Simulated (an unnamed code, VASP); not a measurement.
## Cross-check of CuO between VASP and the unnamed code

Aim: how closely do two programs agree when they are given the same cell, functional and k mesh? The two relaxations start from unlike cells of this crystal (the structure described is the unnamed code's start), so only their ends are compared.

Program: the unnamed code. Level of theory: plane waves, with VASP 6.6.1 beside it; RPBE. Results are calculated unless marked as measured.

## Step 1: Starting point

It takes space group C2/c (No. 15, monoclinic). The conventional cell has a = 4.649 Å, b = 3.438 Å, c = 5.187 Å, α = 90.00°, β = 98.64°, γ = 90.00°. Nearest to Cu lie 4 O at 1.95 to 1.97 Å. Nearest to O lie 4 Cu at 1.95 to 1.97 Å. Farther neighbours and most contacts between anions are not listed.

## Step 2: VASP: relaxation of cell and atoms, RPBE

The relaxed volume is the usual yardstick between codes: in a stiff, nearly cubic crystal its relative difference is about their pressure difference at one cell divided by the bulk modulus.

Lines of VASP's logs that name or quote its potential files are left out.

INCAR reads:

```
SYSTEM = CuO
PREC = Accurate
ENCUT = 600
EDIFF = 1E-07
NELM = 200
ISMEAR = -1
SIGMA = 0.05
LREAL = .FALSE.
ALGO = Normal
GGA = RP
NBANDS = 25
ISPIN = 2
MAGMOM = -0 -0 -0 -0
LASPH = .TRUE.
LMAXMIX = 4
LORBIT = 11
LWAVE = .FALSE.
LCHARG = .FALSE.
ISIF = 3
IBRION = 2
NSW = 80
EDIFFG = -0.005
GGA_COMPAT = .FALSE.
NELMIN = 4
KPAR = 2
```

POSCAR reads:

```
CuO
1.0
    2.1675938661     -2.0506430379      0.1551789149
    2.1675938661      2.0506430379      0.1551789149
   -0.3888811283      0.0000000000      5.1947448920
Cu O
2 2
Direct
    0.0000000000      0.5000000000      0.0000000000
    0.4999999837      0.9999999837      0.4999999025
    0.5007856541      0.4992143296      0.2499999512
    0.4992143132      0.5007856377      0.7499998537
```

KPOINTS reads:

```
Automatic mesh
0
Gamma
10 10 5
0 0 0
```

PAW data sets: Cu and O (PBE family, release 64).

The run is started by

```
$ mpirun -np 2 vasp_std
```

Numbers of over 12 decimals in the logs are rounded to 6 here.

Output:

```text
[banner, memory and clock lines left out]
running    2 mpi-ranks, on    1 nodes
 distrk:  each k-point on    1 cores,    2 groups
 distr:  one band on    1 cores,    1 groups

 POSCAR found type information on POSCAR CuO
 POSCAR found :  2 types and       4 ions
|                                                                             |
|               ----> ADVICE to this user running VASP <----                  |
|                                                                             |
|     You enforced a specific xc type in the INCAR file but a different       |
|     [... a line on the potential file left out ...]
|     I HOPE YOU KNOW WHAT YOU ARE DOING!                                     |
|                                                                             |

 LDA part: xc-table for (Slater+PW92), standard interpolation
 POSCAR, INCAR and KPOINTS ok, starting setup
 FFT: planning ... GRIDC
 FFT: planning ... GRID_SOFT
 FFT: planning ... GRID
 WAVECAR not read
 entering main loop
       N       E                     dE             d eps       ncg     rms          rms(c)
DAV:   1     0.322234734219E+03    0.32223E+03   -0.17731E+04 14573   0.230E+03
DAV:   2     0.204196503785E+02   -0.30182E+03   -0.27727E+03 14296   0.414E+02
DAV:   3    -0.226500869965E+02   -0.43070E+02   -0.40669E+02 17884   0.170E+02
DAV:   4    -0.242610512938E+02   -0.16110E+01   -0.15995E+01 17874   0.345E+01
DAV:   5    -0.242916437066E+02   -0.30592E-01   -0.30574E-01 18281   0.424E+00    0.176E+01
DAV:   6    -0.219601348651E+02    0.23315E+01   -0.38249E+01 20120   0.150E+02    0.142E+01
DAV:   7    -0.179637799432E+02    0.39964E+01   -0.10809E+01 17475   0.115E+02    0.262E+00
DAV:   8    -0.180834230339E+02   -0.11964E+00   -0.15776E+00 14895   0.847E+00    0.162E+00
DAV:   9    -0.180593637410E+02    0.24059E-01   -0.70726E-02 22030   0.647E+00    0.592E-01
DAV:  10    -0.180537920937E+02    0.55716E-02   -0.15248E-02 21497   0.220E+00    0.358E-01
DAV:  11    -0.180537269088E+02    0.65185E-04   -0.83884E-03 21591   0.894E-01    0.770E-02
DAV:  12    -0.180537069263E+02    0.19982E-04   -0.48651E-04 21081   0.279E-01    0.433E-02
DAV:  13    -0.180537780885E+02   -0.71162E-04   -0.21357E-04 21024   0.201E-01    0.171E-02
DAV:  14    -0.180537774558E+02    0.63269E-06   -0.17727E-05 21893   0.783E-02    0.936E-03
DAV:  15    -0.180537772628E+02    0.19303E-06   -0.23184E-06 23154   0.373E-02    0.520E-03
DAV:  16    -0.180537775503E+02   -0.28757E-06   -0.20347E-06 18512   0.163E-02    0.795E-04
DAV:  17    -0.180537775671E+02   -0.16722E-07   -0.63107E-08 12707   0.421E-03
   1 F= -.18053778E+02 E0= -.18043282E+02  d E =-.180538E+02  mag=    -0.0000
[... from here on, the cycles between the ionic steps are left out ...]
   2 F= -.18054265E+02 E0= -.18043778E+02  d E =-.487309E-03  mag=    -0.0000
   4 F= -.18054862E+02 E0= -.18044399E+02  d E =-.247478E-03  mag=     0.0000
   5 F= -.18055494E+02 E0= -.18045057E+02  d E =-.879169E-03  mag=    -0.0000
   6 F= -.18056231E+02 E0= -.18045847E+02  d E =-.161600E-02  mag=     0.0000
   7 F= -.18055732E+02 E0= -.18045461E+02  d E =-.111665E-02  mag=     0.0000
   8 F= -.18056365E+02 E0= -.18046014E+02  d E =-.175009E-02  mag=    -0.0000
   9 F= -.18056829E+02 E0= -.18046457E+02  d E =-.464357E-03  mag=    -0.0000
  10 F= -.18057709E+02 E0= -.18047277E+02  d E =-.134352E-02  mag=    -0.0000
  11 F= -.18057236E+02 E0= -.18046699E+02  d E =-.871005E-03  mag=    -0.0000
 curvature:  15.26 expect dE= 0.565E-02 dE for cont linesearch  0.179E-02
 ZBRENT: bracketing found
 ZBRENT: interpolating
 opt :   4.1654  next Energy=   -18.057877 (dE=-0.151E-02)
 bond charge predicted
       N       E                     dE             d eps       ncg     rms          rms(c)
DAV:   1    -0.180790843669E+02   -0.21848E-01   -0.13175E+00 15568   0.954E+00    0.126E+00
DAV:   2    -0.180654482589E+02    0.13636E-01   -0.37227E-02 19758   0.416E+00    0.720E-01
DAV:   3    -0.180604006645E+02    0.50476E-02   -0.99741E-03 20111   0.362E+00    0.401E-01
DAV:   4    -0.180578077968E+02    0.25929E-02   -0.44011E-03 19478   0.241E+00    0.442E-02
DAV:   5    -0.180578767170E+02   -0.68920E-04   -0.89874E-04 15136   0.281E-01    0.278E-02
DAV:   6    -0.180578782287E+02   -0.15117E-05   -0.25446E-05 22432   0.938E-02    0.145E-02
DAV:   7    -0.180578793672E+02   -0.11386E-05   -0.41148E-06 21805   0.619E-02    0.450E-03
DAV:   8    -0.180578790554E+02    0.31181E-06   -0.20119E-06 22249   0.236E-02    0.138E-03
DAV:   9    -0.180578790534E+02    0.20109E-08   -0.87007E-08  8899   0.518E-03
  12 F= -.18057879E+02 E0= -.18047410E+02  d E =-.151404E-02  mag=     0.0000
 curvature:  -1.44 expect dE=-0.889E-05 dE for cont linesearch -0.502E-08
 trial: gam= 0.04554 g(F)=  0.134E-05 g(S)=  0.483E-05 ort = 0.249E-05 (trialstep = 0.138E+01)
 search vector abs. value=  0.101E-04
 reached required accuracy - stopping structural energy minimisation
```

OUTCAR, selected parts (step 2):

```text
ion  position               nearest neighbor table
   1  0.000  0.500  0.000-   3 1.98   4 1.98   3 1.98   4 1.98
   2  0.500  1.000  0.500-   4 1.98   3 1.98   4 1.98   3 1.98
   3  0.501  0.499  0.250-   1 1.98   2 1.98   1 1.98   2 1.98
   4  0.499  0.501  0.750-   2 1.98   1 1.98   2 1.98   1 1.98

  LATTYP: Found a base centered monoclinic cell.
 ALAT       =     4.3462828550
 B/A-ratio  =     0.9436307329
 C/A-ratio  =     1.1985599292
 COS(beta)  =    -0.0032526357

 Subroutine GETGRP returns: Found  4 space group operations
 (whereof  2 operations were pure point group operations)

The static configuration has the point symmetry S_2 .
 The point group associated with its full space group is C_2h.

 Found    141 irreducible k-points:

   k-points           NKPTS =    141   k-points in BZ     NKDIM =    141   number of bands    NBANDS=     25

   dimension x,y,z NGX =    24 NGY =   24 NGZ =   42
   dimension x,y,z NGXF=    48 NGYF=   48 NGZF=   84

   ENCUT  =  600.0 eV  44.10 Ry    6.64 a.u.   5.97  5.97 10.40*2*pi/ulx,y,z

   NELECT =      34.0000    total number of electrons

 k-points in reciprocal lattice and weights: Automatic mesh
   0.00000000  0.00000000  0.00000000       0.002
   0.10000000  0.00000000  0.00000000       0.008
   0.20000000  0.00000000  0.00000000       0.008
   0.30000000 -0.00000000  0.00000000       0.008
   0.40000000  0.00000000  0.00000000       0.008
   0.50000000 -0.00000000  0.00000000       0.004
   0.10000000  0.10000000  0.00000000       0.004
   0.20000000  0.10000000  0.00000000       0.008
   0.30000000  0.10000000  0.00000000       0.008
[...]
-0.10000000 -0.20000000  0.40000000       0.008
  -0.10000000 -0.10000000  0.40000000       0.004

 average (electrostatic) potential at core
       1 -66.9986       2 -66.9987       3 -71.5901       4 -71.5901

 E-fermi :   4.4486

 spin component 1
 k-point     1 :       0.0000    0.0000    0.0000
  band No.  band energies     occupation
    ...
     12       2.2026      1.00000
     13       2.2185      1.00000
     14       2.2413      1.00000
     15       2.3035      1.00000
     16       2.6806      1.00000
     17       5.1109      0.00000
     18       5.1135      0.00000
     19       5.8037      0.00000
     20      10.5878      0.00000
     21      11.6229      0.00000
    ...

 k-point     2 :       0.1000    0.0000    0.0000
  band No.  band energies     occupation
    ...
     12       2.2002      1.00000
     13       2.2169      1.00000
     14       2.3829      1.00000
     15       2.4261      1.00000
     16       2.7046      1.00000
     17       4.9608      0.00004
     18       5.0953      0.00000
     19       6.1325      0.00000
     20      10.9320      0.00000
     21      11.3842      0.00000
    ...

 k-point     3 :       0.2000    0.0000    0.0000
  band No.  band energies     occupation
    ...
     12       2.1661      1.00000
     13       2.1943      1.00000
     14       2.5957      1.00000
     15       2.5972      1.00000
     16       2.7254      1.00000
     17       4.7055      0.00583
     18       5.0499      0.00001
     19       6.9140      0.00000
     20      10.7064      0.00000
     21      11.8072      0.00000
    ...

 k-point     4 :       0.3000   -0.0000    0.0000
  band No.  band energies     occupation
    ...
     12       2.1857      1.00000
     13       2.2221      1.00000
     14       2.6803      1.00000
     15       2.7489      1.00000
     16       2.8225      1.00000
     17       4.6034      0.04323
     18       4.9924      0.00002
     19       7.8592      0.00000
     20       9.8123      0.00000
     21      12.9743      0.00000
    ...

 k-point     5 :       0.4000    0.0000    0.0000
  band No.  band energies     occupation
    ...
     12       2.1773      1.00000
     13       2.3144      1.00000
     14       2.6882      1.00000
     15       2.8722      1.00000
     16       2.9880      1.00000
     17       4.6395      0.02151
     18       4.9444      0.00005
     19       8.5268      0.00000
     20       9.4248      0.00000
     21      11.9518      0.00000
    ...

 k-point     6 :       0.5000   -0.0000    0.0000
  band No.  band energies     occupation
    ...
     12       2.1737      1.00000
     13       2.2919      1.00000
     14       2.6823      1.00000
     15       2.9658      1.00000
     16       3.0484      1.00000
     17       4.6724      0.01124
     18       4.9259      0.00007
     19       8.4060      0.00000
     20      10.2130      0.00000
     21      10.7678      0.00000
    ...

  Total       -0.0010608      0.0076325     -0.0025757      0.0000000      0.0000000      0.0129321
  in kB       -0.0364714      0.2624026     -0.0885534      0.0000000      0.0000000      0.4446034
  external PRESSURE =       0.0457926 kB  Pullay stress =       0.0000000 kB

  energy-cutoff  :      600.00
  volume of cell :       46.60
      direct lattice vectors                 reciprocal lattice vectors
     2.109457376 -2.117397165  0.153075123     0.235764147 -0.236138977  0.017413549
     2.109457376  2.117397165  0.153075123     0.235764147  0.236138977  0.017413549
    -0.383258506  0.000000000  5.188983219    -0.013910095  0.000000000  0.191688582

 POSITION                                       TOTAL-FORCE (eV/Angst)
 -----------------------------------------------------------------------------------
      1.05473      1.05870      0.07654         0.000000      0.000000     -0.000000
      2.97256      1.05870      2.82410         0.000000      0.000000     -0.000000
      2.01364     -0.00049      1.45032        -0.000000     -0.003733     -0.000000
      1.82201      0.00049      4.04481        -0.000000      0.003733      0.000000
 -----------------------------------------------------------------------------------
    total drift:                                0.000096     -0.000173      0.001096

  FREE ENERGIE OF THE ION-ELECTRON SYSTEM (eV)
  ---------------------------------------------------
  free  energy   TOTEN  =       -18.0578790534 eV

  energy  without entropy=      -18.0369404499  energy(sigma->0) =      -18.04740975

 reached required accuracy - stopping structural energy minimisation

 total charge
# of ion       s       p       d       tot
------------------------------------------
    1        0.369   0.349   9.115   9.833
    2        0.369   0.349   9.115   9.833
    3        1.578   3.366   0.000   4.944
    4        1.578   3.366   0.000   4.944
--------------------------------------------------
tot          3.895   7.430  18.230  29.554

 magnetization (x)
# of ion       s       p       d       tot
------------------------------------------
    1       -0.000  -0.000   0.000   0.000
    2       -0.000  -0.000   0.000   0.000
    3       -0.000   0.000   0.000   0.000
    4       -0.000   0.000   0.000   0.000
--------------------------------------------------
tot         -0.000   0.000   0.000   0.000

[... 1 further part left out ...]
```

This run allows spin, but its moments start at zero, where symmetry between the spins tends to hold them, although Cu can carry a moment. Oxides and halides of Cu are often magnetic insulators, and a metal at this level, without U or exact exchange, may be an artefact. The run keeps the 4 symmetry operations of its start, so it cannot find a distortion of lower symmetry.

(Part 1 of 2 ends here.)

[Lines on the potential files, build, host, timing and source positions are cut from VASP's logs without a mark.]

[Logs are printed without paths, hosts, clocks, repeated set-up lines and the standing remarks that a program may print on its own settings, such as how far it seeks lower states.]

[Hosts, paths, dates, database ids (printed as entryN), source tags and the programs' standing remarks are cut or masked in the printed files.]

[VASP runs that did not converge can be left out without a line of their own.]
